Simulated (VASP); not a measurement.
# Sr2Mg (I4/mmm) in VASP: notebook

Sr2Mg is run at these levels: PBEsol; tasks: single point.

All numbers are computed with VASP 6.6.1; they aren't measurements. Logs are shortened: lines on timing, memory, paths and dates and some standing lists are left out, and cuts for length are marked.

## Step 1: The cell of the first run

The structure is tetragonal, space group I4/mmm (No. 139). Conventional cell: a = 4.089 Å, b = 4.089 Å, c = 14.614 Å, α = 90.00°, β = 90.00°, γ = 90.00°. Within 4.7 Å of Sr (site symmetry 4mm) lie 4 Mg at 3.57 Å and 9 Sr at 4.09 to 4.25 Å. Mg (site symmetry 4/mmm) has 8 Sr at 3.57 Å and 4 Mg at 4.09 Å within 4.7 Å.

## Step 2: Single point, PBEsol (biaxial strain in the a-b plane: -1.5 %, then relaxed in part)

INCAR reads:

```
SYSTEM = Sr2Mg
  PREC = Accurate
  ENCUT = 520
  EDIFF = 1E-6
  ISMEAR = 0
  SIGMA = 0.1
  LREAL = .FALSE.
  LASPH = .TRUE.
  NELM = 100
  ALGO = Normal
  ISIF = 2
  LWAVE = .FALSE.
  LCHARG = .FALSE.
  GGA = PS
  NBANDS = 31
```

KPOINTS reads:

```
regular mesh
0
G
  8 8 4
  0 0 0
```

POSCAR reads:

```
Sr2Mg
1.0
    4.0890690724      0.0000000000      0.0000000000
    0.0000000000      4.0890690724      0.0000000000
    0.0000000000      0.0000000000     14.6137984291
Sr Mg
4 2
Direct
    0.0000000000      0.0000000000      0.3567144042
    0.5000000000      0.5000000000      0.1432855958
    0.5000000000      0.5000000000      0.8567144042
    0.0000000000      0.0000000000      0.6432855958
    0.0000000000      0.0000000000      0.0000000000
    0.5000000000      0.5000000000      0.5000000000
```

Potentials or basis: VASP PAW PBE potentials, release 64 (Sr_sv, Mg).

Started as:

```console
cat potpaw_PBE.64/Sr_sv/POTCAR potpaw_PBE.64/Mg/POTCAR > POTCAR
mpirun -np 1 vasp_std > vasp.out
```

OUTCAR:

```text
SYSTEM = Sr2Mg
   PREC = Accurate
   ENCUT = 520
   EDIFF = 1E-6
   ISMEAR = 0
   LREAL = .FALSE.
   LASPH = .TRUE.
   NELM = 100
   ISIF = 2
   GGA = PS

 ion  position               nearest neighbor table
   1  0.000  0.000  0.357-   6 3.57   6 3.57   6 3.57   6 3.57   4 4.19   2 4.25   2 4.25   2 4.25
                             2 4.25
   2  0.500  0.500  0.143-   5 3.57   5 3.57   5 3.57   5 3.57   3 4.19   1 4.25   1 4.25   1 4.25
                             1 4.25
   3  0.500  0.500  0.857-   5 3.57   5 3.57   5 3.57   5 3.57   2 4.19   4 4.25   4 4.25   4 4.25
                             4 4.25
   4  0.000  0.000  0.643-   6 3.57   6 3.57   6 3.57   6 3.57   1 4.19   3 4.25   3 4.25   3 4.25
                             3 4.25
   5  0.000  0.000  0.000-   2 3.57   3 3.57   2 3.57   3 3.57   2 3.57   3 3.57   2 3.57   3 3.57

   6  0.500  0.500  0.500-   1 3.57   4 3.57   1 3.57   4 3.57   1 3.57   4 3.57   1 3.57   4 3.57

  LATTYP: Found a simple tetragonal cell.
 ALAT       =     4.0890690724
 C/A-ratio  =     3.5738693014

  Lattice vectors:

 A1 = (   4.0890690724,   0.0000000000,   0.0000000000)
 A2 = (   0.0000000000,   4.0890690724,   0.0000000000)
 A3 = (   0.0000000000,   0.0000000000,  14.6137984291)

Analysis of symmetry for initial positions (statically):
=====================================================================
 Subroutine PRICEL returns following result:

  LATTYP: Found a body centered tetragonal cell.
 ALAT       =     4.0890690724
 C/A-ratio  =     3.5738693014

  Lattice vectors:

 A1 = (  -2.0445345362,   2.0445345362,   7.3068992146)
 A2 = (   2.0445345362,  -2.0445345362,   7.3068992145)
 A3 = (   2.0445345362,   2.0445345362,  -7.3068992146)

   2 primitive cells build up your supercell.

 Routine SETGRP: Setting up the symmetry group for a
 simple tetragonal supercell.

 Subroutine GETGRP returns: Found 16 space group operations
 (whereof 16 operations were pure point group operations)
 out of a pool of 16 trial point group operations.

The static configuration has the point symmetry D_4h.

Analysis of symmetry for dynamics (positions and initial velocities):
=====================================================================
 Subroutine PRICEL returns following result:

  LATTYP: Found a body centered tetragonal cell.
 ALAT       =     4.0890690724
 C/A-ratio  =     3.5738693014

  Lattice vectors:

 A1 = (  -2.0445345362,   2.0445345362,   7.3068992146)
 A2 = (   2.0445345362,  -2.0445345362,   7.3068992145)
 A3 = (   2.0445345362,   2.0445345362,  -7.3068992146)

   2 primitive cells build up your supercell.

 Routine SETGRP: Setting up the symmetry group for a
 simple tetragonal supercell.

 Subroutine GETGRP returns: Found 16 space group operations
 (whereof 16 operations were pure point group operations)
 out of a pool of 16 trial point group operations.

The dynamic configuration has the point symmetry D_4h.

 Subroutine INISYM returns: Found 16 space group operations
 (whereof 16 operations are pure point group operations),
 and found     2 'primitive' translations

----------------------------------------------------------------------------------------

                                     Primitive cell

  volume of cell :     122.1749

  direct lattice vectors                    reciprocal lattice vectors
    -2.044534536  2.044534536  7.306899215     0.000000000  0.244554441  0.068428479
     2.044534536 -2.044534536  7.306899215     0.244554441  0.000000000  0.068428479
     2.044534536  2.044534536 -7.306899215     0.244554441  0.244554441  0.000000000

  length of vectors
     7.858181664  7.858181664  7.858181664     0.253947497  0.253947497  0.345852207

  position of ions in fractional coordinates (direct lattice)
     0.356714404  0.356714404  0.000000000
     0.643285596  0.643285596  0.000000000
     0.000000000  0.000000000  0.000000000

  ion indices of the primitive-cell ions
   primitive index   ion index
                 1           1
                 2           4
                 3           5

----------------------------------------------------------------------------------------

 KPOINTS: regular mesh

Automatic generation of k-mesh.
 Grid dimensions read from file:
 generate k-points for:    8    8    4

 Generating k-lattice:

  Cartesian coordinates                     Fractional coordinates (reciprocal lattice)
     0.030569305  0.000000000  0.000000000     0.125000000  0.000000000  0.000000000
     0.000000000  0.030569305  0.000000000     0.000000000  0.125000000  0.000000000
     0.000000000  0.000000000  0.017107120     0.000000000  0.000000000  0.250000000

  Length of vectors
     0.030569305  0.030569305  0.017107120

  Shift w.r.t. Gamma in fractional coordinates (k-lattice)
     0.000000000  0.000000000  0.000000000

 Subroutine IBZKPT returns following result:
 ===========================================

 Found     45 irreducible k-points:

 Following reciprocal coordinates:
            Coordinates               Weight
  0.000000  0.000000  0.000000      1.000000
  0.125000  0.000000  0.000000      4.000000
  0.250000  0.000000  0.000000      4.000000
  0.375000  0.000000  0.000000      4.000000
  0.500000  0.000000  0.000000      2.000000
  0.125000  0.125000  0.000000      4.000000
[... 16 lines left out ...]
  0.375000  0.125000  0.250000     16.000000
  0.500000  0.125000  0.250000      8.000000
 [... further k-points ...]
   k-points           NKPTS =     45   k-points in BZ     NKDIM =     45   number of bands    NBANDS=     31
   number of dos      NEDOS =    301   number of ions     NIONS =      6
   total plane-waves  NPLWV = 100800
   dimension x,y,z NGX =    30 NGY =   30 NGZ =  112
   dimension x,y,z NGXF=    60 NGYF=   60 NGZF=  224
   ions per type =               4   2
   NGX,Y,Z   is equivalent  to a cutoff of  12.20, 12.20, 12.74 a.u.
   NGXF,Y,Z  is equivalent  to a cutoff of  24.39, 24.39, 25.48 a.u.
 SYSTEM =  Sr2Mg
   PREC   = accura    normal or accurate (medium, high low for compatibility)
   ISTART =      0    job   : 0-new  1-cont  2-samecut
   ICHARG =      2    charge: 1-file 2-atom 10-const
   ISPIN  =      1    spin polarized calculation?
   LNONCOLLINEAR =      F non collinear calculations
   LSORBIT =      F    spin-orbit coupling
   LASPH  =      T    aspherical Exc in radial PAW
   ENCUT  =  520.0 eV  38.22 Ry    6.18 a.u.   7.60  7.60 27.17*2*pi/ulx,y,z
   NELM   =    100;   NELMIN=  2; NELMDL= -5     # of ELM steps
   EDIFF  = 0.1E-05   stopping-criterion for ELM
   LREAL  =      F    real-space projection
   EDIFFG = 0.1E-04   stopping-criterion for IOM
   NSW    =      0    number of steps for IOM
   IBRION =     -1    ionic relax: 0-MD 1-quasi-New 2-CG
   NFREE  =      0    steps in history (QN), initial steepest desc. (CG)
   ISIF   =      2    stress and relaxation
   ISYM   =      2    0-nonsym 1-usesym 2-fastsym
   POTIM  = 0.5000    time-step for ionic-motion
   TEBEG  =    0.0;   TEEND  =   0.0 temperature during run
   PSTRESS=    0.0 pullay stress
   NELECT =      44.0000    total number of electrons
   NUPDOWN=      -1.0000    fix difference up-down
   EMIN   =  10.00;   EMAX   =-10.00  energy-range for DOS
   EFERMI =   0.00;   METHOD = LEGACY
   ISMEAR =     0;   SIGMA  =   0.10  broadening in eV -4-tet -1-fermi 0-gaus
   EFERMI_NEDOS =   21; number of points for ismear=-14 and -15
   IALGO  =     38    algorithm
   IMIX   =      4    mixing-type and parameters
     AMIX     =   0.40;   BMIX     =  1.00
     AMIX_MAG =   1.60;   BMIX_MAG =  1.00
  volume/ion in A,a.u.               =      40.72       274.83
  Fermi-wavevector in a.u.,A,eV,Ry     =   0.924461  1.746977 11.627911  0.854627
  Thomas-Fermi vector in A             =   2.050209
   LORBIT       =      0    0 simple, 1 ext, 2 COOP (PROOUT), +10 PAW based schemes
   GGA     = PS    functional components
   LHFCALC =     F    Hartree Fock is set to
   AEXX    =    0.0000 exact exchange contribution
   IVDW    =     0    specifies the selected vdW correction
   LEPSILON=     F    determine dielectric tensor
   LRPA    =     F    only Hartree local field effects (RPA)
 non-spin polarized calculation
 Gauss-broadening in eV      SIGMA  =   0.10
  energy-cutoff  :      520.00
  volume of cell :      244.35
 maximum number of plane-waves:      6610
   NGX = 15   NGY = 15   NGZ = 55

 number of electron      44.0000001 magnetization

 Free energy of the ion-electron system (eV)
  ---------------------------------------------------
  ext. energy  EPLUGINS =         0.00000000
  ---------------------------------------------------
  free energy    TOTEN  =       -11.04477880 eV

  energy without entropy =      -11.02096528  energy(sigma->0) =      -11.03287204

 E-fermi :   1.8227     XC(G=0):  -7.9154

 val. band max:        1.8206081086   @ k =   0.5000   0.2500   0.2500
 cond. band min:       1.8367453362   @ k =   0.5000   0.1250   0.5000
 fundamental gap:      0.0161372276
 Fermi energy:         1.8227090978

 k-point     1 :       0.0000    0.0000    0.0000
  band No.  band energies     occupation
      1     -34.2705      2.00000
      2     -34.2672      2.00000
      3     -34.2603      2.00000
      4     -34.2570      2.00000
      5     -16.3911      2.00000
      6     -16.3202      2.00000
[... 23 lines left out ...]
     30       4.2422      0.00000
     31       4.6343      0.00000

 k-point     2 :       0.1250    0.0000    0.0000
  band No.  band energies     occupation
      1     -34.2688      2.00000
      2     -34.2656      2.00000
      3     -34.2594      2.00000
      4     -34.2562      2.00000
      5     -16.3853      2.00000
      6     -16.3164      2.00000
[... 23 lines left out ...]
     30       4.3374      0.00000
     31       4.6288      0.00000

 k-point     3 :       0.2500    0.0000    0.0000
  band No.  band energies     occupation
      1     -34.2646      2.00000
      2     -34.2614      2.00000
      3     -34.2574      2.00000
      4     -34.2542      2.00000
      5     -16.3740      2.00000
      6     -16.3369      2.00000
[... 703 lines left out ...]
     30       3.8608      0.00000
     31       4.1180      0.00000

 k-point    24 :       0.5000    0.1250    0.2500
  band No.  band energies     occupation
      1     -34.2554      2.00000
      2     -34.2554      2.00000
      3     -34.2522      2.00000
      4     -34.2522      2.00000
      5     -16.4004      2.00000
      6     -16.4004      2.00000
[... 23 lines left out ...]
     30       3.7794      0.00000
     31       4.0876      0.00000

 [... further k-points ...]
[... 5 lines left out ...]
  --------------------------------------------------------------------------------------
  -------------------------------------------------------------------------------------
  Total        0.1197533      0.1197533      0.0196930      0.0000000      0.0000000      0.0000000
  in kB        0.7852103      0.7852103      0.1291248      0.0000000      0.0000000      0.0000000
  external PRESSURE =       0.5665152 kB  Pullay stress =       0.0000000 kB

 VOLUME and BASIS-vectors are now :
 -----------------------------------------------------------------------------
  energy-cutoff  :      520.00
  volume of cell :      244.35
      direct lattice vectors                 reciprocal lattice vectors
     4.089069072  0.000000000  0.000000000     0.244554441  0.000000000  0.000000000
     0.000000000  4.089069072  0.000000000     0.000000000  0.244554441  0.000000000
     0.000000000  0.000000000 14.613798429     0.000000000  0.000000000  0.068428479

 POSITION                                       TOTAL-FORCE (eV/Angst)
 -----------------------------------------------------------------------------------
      0.00000      0.00000      5.21295        -0.000000     -0.000000      0.000288
      2.04453      2.04453      2.09395        -0.000000      0.000000     -0.000288
      2.04453      2.04453     12.51985         0.000000      0.000000      0.000288
      0.00000      0.00000      9.40085        -0.000000     -0.000000     -0.000288
      0.00000      0.00000      0.00000        -0.000000     -0.000000     -0.000000
      2.04453      2.04453      7.30690        -0.000000     -0.000000      0.000000
 -----------------------------------------------------------------------------------
    total drift:                                0.000000      0.000000      0.000000

  FREE ENERGIE OF THE ION-ELECTRON SYSTEM (eV)
  ---------------------------------------------------
  free  energy   TOTEN  =       -11.0447788034 eV

  energy  without entropy=      -11.0209652844  energy(sigma->0) =      -11.03287204
```

It took 5.8 min on 1 thread of Intel Xeon Platinum 8259CL at 2.50GHz (Skylake/Cascade Lake), shared host; peak memory 0.49 GiB.

Results:

```
Free energy            : -11.0448 eV
Pressure               : 0.1 GPa
Band gap on the k mesh : zero (band 22 reaches 2.25 eV, above the bottom of band 23 at 1.42 eV)
```

Caveat: the cell differs from its parent crystal (biaxial strain in the a-b plane: -1.5 %, then relaxed in part); the PAW data sets were made with another functional, which shifts forces and pressure a little.

## Step 3: Single point, PBEsol (biaxial strain in the a-b plane: -1.5 %)

INCAR reads:

```
  PREC = Accurate
  ENCUT = 520
  EDIFF = 1E-6
  ISMEAR = 0
  SIGMA = 0.1
  LREAL = False
  LASPH = True
  NELM = 100
  ALGO = Normal
  ISIF = 2
  LWAVE = False
  LCHARG = True
  GGA = PS
  LELF = True
  LVHAR = True
  NBANDS = 31
```

KPOINTS reads:

```
Automatic mesh
0
Gamma
  8 8 4
```

POSCAR reads:

```
Sr2Mg
1.0
    4.0890690724      0.0000000000      0.0000000000
    0.0000000000      4.0890690724      0.0000000000
    0.0000000000      0.0000000000     14.3675517928
Sr Mg
4 2
Direct
    0.0000000000      0.0000000000      0.3569315147
    0.5000000000      0.5000000000      0.1430684853
    0.5000000000      0.5000000000      0.8569315147
    0.0000000000      0.0000000000      0.6430684853
    0.0000000000      0.0000000000      0.0000000000
    0.5000000000      0.5000000000      0.5000000000
```

Potentials or basis: VASP PAW PBE potentials, release 64 (Sr_sv, Mg).

Started as:

```console
cat potpaw_PBE.64/Sr_sv/POTCAR potpaw_PBE.64/Mg/POTCAR > POTCAR
mpirun -np 1 vasp_std > vasp.out
```

Wall time 5.2 min (1 thread of Intel Xeon Platinum 8259CL at 2.50GHz (Skylake/Cascade Lake), shared host); peak memory 0.49 GiB.

Results (log left out):

| Item | Value |
| --- | --- |
| Free energy | -11.0382 eV |
| Pressure | 0.4 GPa |
| Largest force | 0.028 eV/Å |
| Band gap on the k mesh | zero (band 22 reaches 2.32 eV, above the bottom of band 23 at 1.46 eV) |

Forces on the atoms (eV/Å):
```
Sr   0.000  0.000 -0.028
Sr   0.000  0.000  0.028
Sr   0.000  0.000 -0.028
Sr   0.000  0.000  0.028
Mg   0.000  0.000  0.000
Mg   0.000  0.000  0.000
```

Stress tensor (GPa, compression positive):
```
0.34 0.00 0.00
0.00 0.34 0.00
0.00 0.00 0.47
```

Levels at points of the mesh, in eV from the Fermi level:
```tsv
k point	band 18	band 19	band 20	band 21	band 22	band 23	band 24	band 25	band 26	band 27
(0.00, 0.00, 0.00)	-4.10	-3.02	-1.61	-0.94	0.26	0.62	0.99	1.30	1.81	1.92
(0.50, 0.00, 0.00)	-2.48	-1.88	-1.88	-0.69	-0.69	0.37	0.37	0.61	0.61	1.70
(0.50, 0.50, 0.00)	-1.57	-0.48	-0.48	-0.43	-0.43	-0.39	-0.39	0.92	0.92	0.94
(0.00, 0.00, 0.50)	-4.38	-2.43	-2.43	-0.17	-0.17	0.75	0.75	1.67	1.67	1.90
(0.50, 0.00, 0.50)	-2.48	-1.89	-1.89	-0.64	-0.64	0.10	0.10	1.09	1.09	1.38
(0.50, 0.50, 0.50)	-1.56	-0.51	-0.51	-0.43	-0.43	-0.43	-0.43	1.01	1.01	1.01
```

Caveat: the cell differs from its parent crystal (biaxial strain in the a-b plane: -1.5 %); the PAW data sets were made with another functional, which shifts forces and pressure a little.
